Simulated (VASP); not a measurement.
# A few sheets of MnBr2 in VASP, part 2 of 3

Aim: model a few sheets of MnBr2 by a slab and find how far its highest filled level lies below the vacuum.

VASP 6.6.1; r2SCAN, spin-polarised from a ferromagnetic start; plane waves and PAW (Br, Mn).

Still holding for the runs below: The magnetic state follows from one typed start and may not be the lowest.

So far. Step 2 (Surface relaxation): The start already met the threshold, so nothing moved, which says little where the restoring forces are soft.

## Step 3: Vacuum level and density of states

A static run writes the electrostatic potential without exchange and correlation (LVHAR), which is flat in the vacuum and gives the level to count from. The dipole correction cancels the field that unlike faces would set up across the vacuum.

Input file INCAR:

```
SYSTEM = MnBr2
PREC = Normal
ENCUT = 300
EDIFF = 1E-06
NELM = 120
ISMEAR = 0
SIGMA = 0.05
LREAL = .FALSE.
ALGO = Normal
METAGGA = R2SCAN
LASPH = .TRUE.
NBANDS = 40
ISPIN = 2
MAGMOM = 0 0 0 0 4 4
LMAXMIX = 4
LORBIT = 11
LWAVE = .FALSE.
LCHARG = .TRUE.
IDIPOL = 3
LDIPOL = .TRUE.
DIPOL = 0.5 0.5 0.5
LVHAR = .TRUE.
LVACPOTAV = .TRUE.
LELF = .TRUE.
NEDOS = 1500
```

Input file POSCAR:

```
MnBr2
1.0
    3.8745004650      0.0000000000      0.0000000000
   -1.9372502330      3.3554158300      0.0000000000
    0.0000000000      0.0000000000     24.6119806511
Br Mn
4 2
Direct
    0.0000000000      0.0000000000      0.6952703600
    0.6666666670      0.3333333330      0.5730218690
    0.3333333330      0.6666666670      0.4269781310
    0.0000000000      0.0000000000      0.3047296400
    0.3333333330      0.6666666670      0.6341461140
    0.6666666670      0.3333333330      0.3658538860
```

Input file KPOINTS:

```
Automatic mesh
0
Gamma
9 9 1
0 0 0
```

Input file KPOINTS_OPT:

```
Line mode
14
Line-mode
Reciprocal
  0.00000000   0.00000000   0.00000000 GAMMA
  0.50000000   0.00000000   0.00000000 M

  0.50000000   0.00000000   0.00000000 M
  0.33333333   0.33333333   0.00000000 K

  0.33333333   0.33333333   0.00000000 K
  0.00000000   0.00000000   0.00000000 GAMMA
```

PAW data sets: Br and Mn (PBE family, release 64).

On the command line:

```sh
$ mpirun -np 2 vasp_std
```

Output:

```text
[banner, memory and clock lines left out]
running    2 mpi-ranks, on    1 nodes
 distrk:  each k-point on    2 cores,    1 groups
 distr:  one band on    1 cores,    2 groups

 POSCAR found type information on POSCAR BrMn
 POSCAR found :  2 types and       6 ions
 [... a notice as in an earlier step ...]

 LDA part: xc-table for (None), standard interpolation
 POSCAR, INCAR and KPOINTS ok, starting setup
 FFT: planning ... GRIDC
 FFT: planning ... GRID_SOFT
 FFT: planning ... GRID
 WAVECAR not read
 entering main loop
       N       E                     dE             d eps       ncg     rms          rms(c)
DAV:   1     0.216350576481E+03    0.21635E+03   -0.10979E+04  1920   0.554E+02
DAV:   2    -0.592339513212E+02   -0.27558E+03   -0.24761E+03  2128   0.175E+02
DAV:   3    -0.957991440803E+02   -0.36565E+02   -0.35927E+02  2576   0.712E+01
DAV:   4    -0.972866459976E+02   -0.14875E+01   -0.14822E+01  2368   0.222E+01
DAV:   5    -0.973330003345E+02   -0.46354E-01   -0.46318E-01  2600   0.292E+00    0.171E+01
DAV:   6    -0.898878348266E+02    0.74452E+01   -0.31461E+01  2888   0.494E+01    0.253E+01
DAV:   7    -0.900274395305E+02   -0.13960E+00   -0.18614E+00  2440   0.855E+00    0.183E+01
DAV:   8    -0.898356884597E+02    0.19175E+00   -0.28474E-01  2680   0.786E+00    0.116E+01
DAV:   9    -0.896182135474E+02    0.21747E+00   -0.47845E-01  2504   0.669E+00    0.217E+00
DAV:  10    -0.896268630814E+02   -0.86495E-02   -0.29753E-02  2448   0.116E+00    0.130E+00
DAV:  11    -0.897020902869E+02   -0.75227E-01   -0.16394E-02  2008   0.530E-01    0.951E-01
DAV:  12    -0.898824882918E+02   -0.18040E+00   -0.96497E-02  2200   0.102E+00    0.604E-01
DAV:  13    -0.899243538066E+02   -0.41866E-01   -0.92797E-03  2376   0.380E-01    0.517E-01
DAV:  14    -0.899896211627E+02   -0.65267E-01   -0.34098E-02  2264   0.662E-01    0.328E-01
DAV:  15    -0.900192918926E+02   -0.29671E-01   -0.24953E-02  2272   0.577E-01    0.137E-01
DAV:  16    -0.900214564364E+02   -0.21645E-02   -0.20285E-03  2424   0.231E-01    0.811E-02
DAV:  17    -0.900214747363E+02   -0.18300E-04   -0.28871E-04  2488   0.106E-01    0.253E-02
DAV:  18    -0.900214944851E+02   -0.19749E-04   -0.64007E-05  2184   0.449E-02    0.134E-02
DAV:  19    -0.900214311169E+02    0.63368E-04   -0.16178E-05  2248   0.227E-02    0.708E-03
DAV:  20    -0.900214396875E+02   -0.85707E-05   -0.12099E-05  2128   0.198E-02    0.394E-03
DAV:  21    -0.900213869559E+02    0.52732E-04   -0.72438E-06  2192   0.167E-02    0.310E-03
DAV:  22    -0.900213839555E+02    0.30005E-05   -0.35202E-06  2096   0.109E-02    0.261E-03
DAV:  23    -0.900213797960E+02    0.41595E-05   -0.48426E-06  2104   0.130E-02    0.228E-03
DAV:  24    -0.900213662569E+02    0.13539E-04   -0.53484E-06  2224   0.138E-02    0.185E-03
DAV:  25    -0.900213517503E+02    0.14507E-04   -0.20650E-06  2072   0.887E-03    0.172E-03
DAV:  26    -0.900213548244E+02   -0.30741E-05   -0.18641E-06  1952   0.841E-03    0.164E-03
DAV:  27    -0.900213552664E+02   -0.44196E-06   -0.12277E-06  1872   0.690E-03
|                                                                             |
|           W    W    AA    RRRRR   N    N  II  N    N   GGGG   !!!           |
|           W    W   A  A   R    R  NN   N  II  NN   N  G    G  !!!           |
|           W    W  A    A  R    R  N N  N  II  N N  N  G       !!!           |
|           W WW W  AAAAAA  RRRRR   N  N N  II  N  N N  G  GGG   !            |
|           WW  WW  A    A  R   R   N   NN  II  N   NN  G    G                |
|           W    W  A    A  R    R  N    N  II  N    N   GGGG   !!!           |
|                                                                             |
|     Did not find any points to average over, which means that no vacuum     |
|     field-free region was found. Please increase the size of  your cell     |
|     in the dimension of the dipole correction to obtain accurate            |
|     workfunction values.                                                    |
|                                                                             |

   1 F= -.90021355E+02 E0= -.90021355E+02  d E =-.103893E-10  mag=     9.9999
 Start KPOINTS_OPT (optional k-point list driver)
k-point batch [1-12\42]
       N       E                     dE             ncg
DAV:   1     0.152299666902E+03   -0.39677E+04     1936
DAV:   2    -0.313388384399E+04   -0.32862E+04     2136
DAV:   3    -0.354943915650E+04   -0.41556E+03     2416
DAV:   4    -0.356510725399E+04   -0.15668E+02     2336
DAV:   5    -0.356560267557E+04   -0.49542E+00     2464
DAV:   6    -0.356562802036E+04   -0.25345E-01     2648
DAV:   7    -0.356562869998E+04   -0.67962E-03     2560
DAV:   8    -0.356562872749E+04   -0.27504E-04     2304
DAV:   9    -0.356562872845E+04   -0.96188E-06     1560
[...]
k-point batch [37-42\42]
       N       E                     dE             ncg
DAV:   1     0.475131320199E+04   -0.47314E+03      960
DAV:   2     0.305319629635E+04   -0.16981E+04     1080
DAV:   3     0.283652164423E+04   -0.21667E+03     1192
DAV:   4     0.282855393190E+04   -0.79677E+01     1168
DAV:   5     0.282831808114E+04   -0.23585E+00     1272
DAV:   6     0.282830712702E+04   -0.10954E-01     1336
DAV:   7     0.282830680964E+04   -0.31739E-03     1280
DAV:   8     0.282830679763E+04   -0.12002E-04     1128
DAV:   9     0.282830679735E+04   -0.28016E-06      784
```

The job ended after 11 min (2 MPI ranks of Intel Xeon Platinum 8375C at 2.90GHz (Ice Lake), shared host; peak memory 0.47 GiB; 21 min of CPU time).

Parts of OUTCAR (step 3):

```text
The static configuration has the point symmetry D_3d.

 Found     12 irreducible k-points:

   k-points           NKPTS =     12   k-points in BZ     NKDIM =     12   number of bands    NBANDS=     40

   NELECT =      42.0000    total number of electrons

 E-fermi :  -2.5800

 spin component 1
 k-point     1 :       0.0000    0.0000    0.0000
  band No.  band energies     occupation
    ...
     22      -4.0926      1.00000
     23      -2.8095      1.00000
     24      -2.8091      1.00000
     25      -2.7885      1.00000
     26      -2.7881      1.00000
     27       1.0771      0.00000
     28       1.5985      0.00000
     29       2.6656      0.00000
     30       2.6667      0.00000
     31       3.7620      0.00000
    ...

 k-point     2 :       0.1111    0.0000    0.0000
  band No.  band energies     occupation
    ...
     22      -4.1224      1.00000
     23      -3.1189      1.00000
     24      -3.0904      1.00000
     25      -2.8637      1.00000
     26      -2.8368      1.00000
     27       1.5370      0.00000
     28       1.9731      0.00000
     29       3.1662      0.00000
     30       3.1885      0.00000
     31       3.9070      0.00000
    ...

 k-point     3 :       0.2222    0.0000    0.0000
  band No.  band energies     occupation
    ...
     22      -4.2805      1.00000
     23      -3.5398      1.00000
     24      -3.3329      1.00000
     25      -2.9435      1.00000
     26      -2.9059      1.00000
     27       2.3370      0.00000
     28       2.4793      0.00000
     29       3.4238      0.00000
     30       3.7263      0.00000
     31       4.3819      0.00000
    ...

 k-point     4 :       0.3333    0.0000    0.0000
  band No.  band energies     occupation
    ...
     22      -4.5457      1.00000
     23      -3.4006      1.00000
     24      -3.1753      1.00000
     25      -2.9666      1.00000
     26      -2.9198      1.00000
     27       2.1598      0.00000
     28       2.3343      0.00000
     29       3.3126      0.00000
     30       3.7267      0.00000
     31       4.9190      0.00000
    ...

  Total       -0.1641519     -0.1641519     -0.0662732      0.0000000     -0.0000000     -0.0000000
  in kB       -0.8219546     -0.8219546     -0.3318486      0.0000000     -0.0000000     -0.0000000
  external PRESSURE =      -0.6585859 kB  Pullay stress =       0.0000000 kB

 POSITION                                       TOTAL-FORCE (eV/Angst)
 -----------------------------------------------------------------------------------
      0.00000      0.00000     17.11198         0.000000      0.000000     -0.003457
      1.93725      1.11847     14.10320         0.000000      0.000000     -0.006996
     -0.00000      2.23694     10.50878         0.000000     -0.000000      0.006996
      0.00000      0.00000      7.50000         0.000000     -0.000000      0.003457
     -0.00000      2.23694     15.60759        -0.000000      0.000000     -0.002769
      1.93725      1.11847      9.00439        -0.000000      0.000000      0.002769
 -----------------------------------------------------------------------------------
    total drift:                                0.000000      0.000000      0.000000

  FREE ENERGIE OF THE ION-ELECTRON SYSTEM (eV)
  ---------------------------------------------------
  free  energy   TOTEN  =       -90.0213552664 eV

  energy  without entropy=      -90.0213552664  energy(sigma->0) =      -90.02135527

 vacuum level on the upper side and lower side of the slab         3.781         3.781

 total charge
# of ion       s       p       d       tot
------------------------------------------
    1        1.604   3.297   0.017   4.918
    2        1.605   3.295   0.017   4.917
    3        1.605   3.295   0.017   4.917
    4        1.604   3.297   0.017   4.918
    5        0.193   0.189   4.872   5.255
    6        0.193   0.189   4.872   5.255
--------------------------------------------------
tot          6.806  13.561   9.811  30.179

 magnetization (x)
# of ion       s       p       d       tot
------------------------------------------
    1        0.008   0.069   0.005   0.082
    2        0.008   0.069   0.005   0.083
    3        0.008   0.069   0.005   0.083
    4        0.008   0.069   0.005   0.082
    5        0.040   0.025   4.449   4.514
    6        0.040   0.025   4.449   4.514
--------------------------------------------------
tot          0.113   0.325   8.919   9.358

[... 8 parts as in an earlier step ...]

[... 9 further parts left out ...]
```

With spin, VASP writes an ELF for each channel.

Numbers from this step:

- electronic cycles: 27
- Fermi energy: -2.58 eV
- moment of the cell, from the last line of the log: 10.000 μB
- least gap on mesh and path: 2.627 eV
- least direct gap on mesh and path: 2.747 eV
- vacuum levels: 3.781, 3.781 eV
- ionisation potentials of the upper and lower face: 6.569, 6.569 eV
- electron affinities of the upper and lower face: 3.942, 3.942 eV

Spin up. Electronic bands along the path, in eV, zero at the valence-band top; v1 is the highest filled band, c1 the lowest empty one:

```csv
point,v4,v3,v2,v1,c1,c2,c3,c4
Γ,-0.02,-0.02,0.00,0.00,3.87,4.39,5.45,5.45
0.46 of the way,-0.76,-0.54,-0.16,-0.12,5.16,5.27,6.19,6.52
M,-0.39,-0.22,-0.17,-0.12,4.49,4.79,6.01,6.37
0.46 of the way,-0.44,-0.43,-0.35,-0.27,4.96,5.21,6.71,7.11
K,-0.54,-0.49,-0.49,-0.45,5.50,5.50,7.35,7.70
0.46 of the way,-0.56,-0.49,-0.46,-0.31,5.47,5.53,6.93,7.13
Γ,-0.02,-0.02,0.00,0.00,3.87,4.39,5.45,5.45
```

Of the projections kept (Br, Mn), the largest for each band there; the rest of the weight can lie on other orbitals:

```csv
point,v4,v3,v2,v1,c1,c2,c3,c4
Γ,Br 0.55,Br 0.55,Br 0.56,Br 0.56,Br 0.53,Br 0.55,Br 0.52,Br 0.53
M,Mn 0.55,Br 0.50,Br 0.53,Br 0.53,Mn 0.62,Mn 0.61,Br 0.64,Br 0.62
K,Mn 0.54,Mn 0.53,Mn 0.53,Mn 0.52,Mn 0.56,Mn 0.56,Br 0.60,Br 0.63
Γ,Br 0.55,Br 0.55,Br 0.56,Br 0.56,Br 0.53,Br 0.55,Br 0.52,Br 0.53
```

The density of states has structure finer than the step of the table below, so its rows give means over 1 eV, whole bins alone (the curve runs from -12.0 to 10.6 eV). Peaks (eV: height): total up -4.0: 11.6, -3.6: 15.1, -2.3: 13.1, -0.3: 10.3; total down -2.2: 11.4, 3.1: 7.57, 3.5: 17.8, 4.0: 12.6; Br s up 6.0: 0.134, 6.5: 0.227, 6.9: 0.187, 7.4: 0.156; Br s down 6.6: 0.192, 6.9: 0.202, 7.1: 0.209, 7.5: 0.143; Br p up -4.0: 4.12, -3.6: 4.05, -1.8: 3.13, -0.3: 4.20.

The density of states by energy, zero at the valence-band top; means over each step; 7 of 14 lines; values in states/eV/cell:

```csv
energy (eV),total up,total down,Br s up,Br s down,Br p up,Br p down,Br d up
-6,0,0,0,0,0,0,0
-5,0.827,0,0.00590,0,0.300,0,0.00248
-4,5.32,2.96,0.0330,0.0385,1.69,1.34,0.0156
-3,4.60,2.32,0.0196,0.00377,1.22,1.20,0.0104
-2,6.68,6.11,0.0157,0.0112,1.62,3.51,0.00782
-1,1.57,0.633,0.00536,6.4e-4,0.675,0.407,0.00273
0,3.07,0,0.00783,0,1.25,0,0.00494
1,0,0,0,0,0,0,0
2,0,8.0e-5,0,0,0,0,0
3,0,4.53,0,0.00369,0,0.0935,0
4,0.108,5.55,0.0134,0.0348,0.0126,0.303,7.4e-4
5,1.78,0.0951,0.0612,0.0134,0.303,0.00667,0.0916
6,0.850,0.789,0.0487,0.0450,0.0612,0.0672,0.0523
7,1.91,2.89,0.0696,0.112,0.108,0.254,0.105
8,3.00,1.89,0.0350,0.0400,0.170,0.0949,0.252
9,4.44,3.74,0.0153,0.0287,0.286,0.198,0.466
10,1.92,4.15,0.00638,0.0168,0.179,0.269,0.138
```

Zero at the Fermi level. Planar average of the electrostatic potential against height:

```csv
height (Å),planar average of the electrostatic potential (eV)
0.0,6.36
0.5,6.36
1.0,6.36
1.5,6.36
2.0,6.36
2.5,6.36
3.0,6.36
3.5,6.36
4.0,6.36
4.5,6.36
5.0,6.35
5.5,6.30
6.0,6.02
6.5,4.66
7.0,-1.95
7.5,-5.87
8.0,-4.44
8.5,-1.99
9.0,-3.18
9.5,-2.02
10.0,-4.37
10.5,-5.88
11.0,-2.08
11.5,4.63
12.0,6.00
12.5,6.10
13.0,5.12
13.5,-0.277
14.0,-5.56
14.5,-5.22
15.0,-1.85
15.5,-3.11
16.0,-2.35
16.5,-3.43
17.0,-6.00
17.5,-3.46
18.0,3.89
18.5,5.86
19.0,6.27
19.5,6.34
20.0,6.36
20.5,6.36
21.0,6.36
21.5,6.36
22.0,6.36
22.5,6.36
23.0,6.36
23.5,6.36
24.0,6.36
```

Density of states in the PAW spheres, an atom over height of the layer and energy from the Fermi level.

Values in states/eV, 22 rows by 6 columns, each cell a mean:
```
0.00 0.00 0.00 0.00 0.00 0.00
0.01 0.01 0.01 0.01 0.01 0.01
0.56 1.05 0.57 0.57 1.05 0.56
0.42 0.95 0.42 0.42 0.95 0.42
0.03 0.04 0.03 0.03 0.04 0.03
0.66 0.28 0.69 0.69 0.28 0.66
1.07 1.17 1.08 1.08 1.17 1.07
1.47 2.80 1.45 1.45 2.80 1.47
1.03 2.09 1.00 1.00 2.09 1.03
0.48 0.93 0.47 0.47 0.93 0.48
0.64 1.17 0.63 0.63 1.17 0.64
1.04 1.71 1.03 1.03 1.71 1.04
0.72 0.75 0.75 0.75 0.75 0.72
0.34 0.32 0.35 0.35 0.32 0.34
0.08 0.08 0.09 0.09 0.08 0.08
0.00 0.00 0.00 0.00 0.00 0.00
0.00 0.00 0.00 0.00 0.00 0.00
0.00 0.00 0.00 0.00 0.00 0.00
0.00 0.00 0.00 0.00 0.00 0.00
0.00 0.00 0.00 0.00 0.00 0.00
0.00 0.00 0.00 0.00 0.00 0.00
0.00 0.00 0.00 0.00 0.00 0.00
```
Columns: height of the layer (Å) from 7.5 to 17.1 (not evenly spaced); rows upwards: energy from the Fermi level (eV) from -7.9 to 0.5.

Spin down. The electronic bands at the labelled points (eV, zero at the valence-band top; v1 is the highest filled band, c1 the lowest empty one):

```csv
point,v4,v3,v2,v1,c1,c2,c3,c4
Γ,-1.20,-1.20,-1.17,-1.17,3.01,3.01,3.01,3.01
0.46 of the way,-1.60,-1.57,-1.56,-1.39,2.86,2.88,3.33,3.34
M,-2.17,-2.08,-2.04,-1.98,2.63,2.67,3.51,3.52
0.46 of the way,-2.19,-2.17,-2.05,-1.94,2.91,2.95,3.48,3.49
K,-2.10,-2.06,-2.06,-2.06,3.26,3.26,3.44,3.44
0.46 of the way,-1.95,-1.93,-1.64,-1.54,3.12,3.13,3.15,3.18
Γ,-1.20,-1.20,-1.17,-1.17,3.01,3.01,3.01,3.01
```

Of the projections kept (Br, Mn), the largest for each band there; the rest of the weight can lie on other orbitals:

```csv
point,v4,v3,v2,v1,c1,c2,c3,c4
Γ,Br 0.98,Br 0.98,Br 0.98,Br 0.98,Mn 0.98,Mn 0.98,Mn 0.98,Mn 0.98
M,Br 0.91,Br 0.85,Br 0.85,Br 0.87,Mn 0.94,Mn 0.94,Mn 0.99,Mn 0.99
K,Br 0.89,Br 0.89,Br 0.89,Br 0.89,Mn 0.99,Mn 0.99,Mn 0.96,Mn 0.96
Γ,Br 0.98,Br 0.98,Br 0.98,Br 0.98,Mn 0.98,Mn 0.98,Mn 0.98,Mn 0.98
```

Spin density in the ca plane at fractional y = 0.333, with atoms of Br and Mn within 0.2 Å of it.

Ten even steps from '0' (0.0 e/Å³) to '9' (4.9 e/Å³), each cell a mean:
```
00000000000000000000000000000000000000000000
00000000000000000000000122000000000000000000
00000000000000000000001596200000000000000000
00000000000000000000001597200000000000000000
00000000000000000000000232000000000000000000
00000000000000000000000000000000000000000000
00000000000000000000000000000000000000000000
00000000000000000000000000000000000000000000
00000000000000000000000000000000000000000000
00000000000000000000000000000000000000000000
```
Columns run along c (16.0 Å, from fractional 0.01 to 0.66 of the cell), rows up along a (3.9 Å). Atoms in or near the plane, at fractional coordinates: Br at (0.57, 0.67), Mn at (0.37, 0.67).

ELF of up spins in the ca plane at fractional y = 0.333, with atoms of Br and Mn within 0.2 Å of it. It is the smooth field of the valence electrons, not physical close to the nuclei.

Ten even steps from '0' (0.00) to '9' (0.90), each cell a mean:
```
00000000000000012234421111123432002789997411
00000000000000001111111101111110015899999730
00000000000000000000111000111000016998679841
00000000000000000000111000111000027998679841
00000000000000002111111101111100015899999730
00000000000000002234421111124432003689987411
00000000000000013567763111367764100256653111
00000000000000025688885212578886300001111111
00000000000000025688885212578886200001111111
00000000000000014577763111367765100245542111
```
Columns run along c (16.0 Å, from fractional 0.01 to 0.66 of the cell), rows up along a (3.9 Å). Atoms in or near the plane, at fractional coordinates: Br at (0.57, 0.67), Mn at (0.37, 0.67).

Valence density in the ca plane at fractional y = 0.333, with atoms of Br and Mn within 0.2 Å of it. It is the smooth field of the valence electrons, not physical close to the nuclei.

Ten steps, logarithmic in the rise over the least value, from '0' (0.0 e/Å³) to '9' (5.2 e/Å³), each cell a mean:
```
00000000000000000112233333332211000234554322
00000000000000000011223676422110001356666431
00000000000000000001125899631100002466356531
00000000000000000001125899631100002466146531
00000000000000000001124677532110001356666431
00000000000000000012223343332211001235554322
00000000000000000123333222333321000122333222
00000000000000000134443222344432100001122223
00000000000000000134443222344432100001112223
00000000000000000123333222333321100012333222
```
Columns run along c (16.0 Å, from fractional 0.01 to 0.66 of the cell), rows up along a (3.9 Å). Atoms in or near the plane, at fractional coordinates: Br at (0.57, 0.67), Mn at (0.37, 0.67).

The density of states holds every band computed, so its fall toward the upper end of the range is no gap.

The map of layer states is cut here 0.5 eV above the Fermi level, so it leaves out the states above that.

The vacuum level lies 6.57 eV above the highest filled level at the upper face; both faces agree, as the slab has next to no dipole.

The program found no field-free point at its default tolerance, but its printed level agrees with the flat part of the planar average.

## Step 4: Derived quantities

This step: slab, r2SCAN; plane waves and PAW (VASP 6.6.1).

No new run; the numbers come from the runs before.

This step gave:

```
ionisation potential at the upper face : 6.569 eV
```

(Part 2 of 3 ends here.)

[Lines on the potential files, build, host, timing and source positions are cut from VASP's logs without a mark.]

[Logs are printed without paths, hosts, clocks, repeated set-up lines and the standing remarks that a program may print on its own settings, such as how far it seeks lower states.]

[Hosts, paths, dates, database ids (printed as entryN), source tags and the programs' standing remarks are cut or masked in the printed files.]

[In band tables of VASP the shares of atoms and orbitals are scaled to a sum of 1 inside the atoms' spheres.]

[Runs that stopped without an error message from VASP are left out.]
